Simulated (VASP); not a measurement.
Zr2SiC: single point with PBE

Zr2SiC:

```xyz
8
Lattice="5.0703 0.0000 0.0000 0.0000 -5.0703 0.0000 0.0000 0.0000 -5.1032" Properties=species:S:1:pos:R:3 pbc="T T T"
Zr    0.0000   -5.0703   -5.1032
Zr    2.5351   -2.5351   -5.1032
Zr    2.5351   -5.0703   -2.5516
Zr    0.0000   -2.5351   -2.5516
C     2.5351    0.0000    0.0000
C     0.0000   -2.5351    0.0000
Si    0.0000    0.0000   -2.5516
Si    2.5351   -2.5351   -2.5516
```

The cell comes from a database or a generator and needn't be the stable form of this composition.

The cell isn't the ideal one: 2 of 4 C sites taken by Si, cell and atoms relaxed.

```yaml
Program: VASP 6.6.1
Task: single point
Functional: PBE
Potentials_or_basis: VASP PAW PBE potentials, release 64 (Zr_sv, C, Si)
Cutoff: 520 eV
k_mesh: 8 × 8 × 8
Occupations: gaussian, width 0.1 eV
Spin: no spin polarisation
```

- Pressure: 0.0 GPa
- Band gap on the k mesh: none (metal or under the smearing width)

Stress tensor (GPa, compression positive):
```
-0.03  0.00  0.00
 0.00 -0.03  0.00
 0.00  0.00  0.14
```

Levels at points of the mesh, in eV from the Fermi level:
```tsv
k point	band 30	band 31	band 32	band 33	band 34	band 35
(0.00, 0.00, 0.00)	0.21	0.21	0.36	0.36	0.53	0.75
(0.50, 0.00, 0.00)	-0.98	-0.33	-0.33	-0.24	-0.24	1.68
(0.50, 0.50, 0.00)	-2.10	-2.08	-2.08	1.83	1.83	2.42
(0.00, 0.00, 0.50)	-0.49	-0.49	-0.31	0.12	0.12	1.26
(0.50, 0.00, 0.50)	-2.13	-2.03	-2.03	1.93	1.93	2.21
(0.50, 0.50, 0.50)	-2.35	-2.34	-2.34	3.16	3.17	3.18
```

Run time: 5.6 min on 1 thread of Intel(R) Xeon(R) 6975P-C (Granite Rapids), on a shared host, peak memory 0.46 GiB.
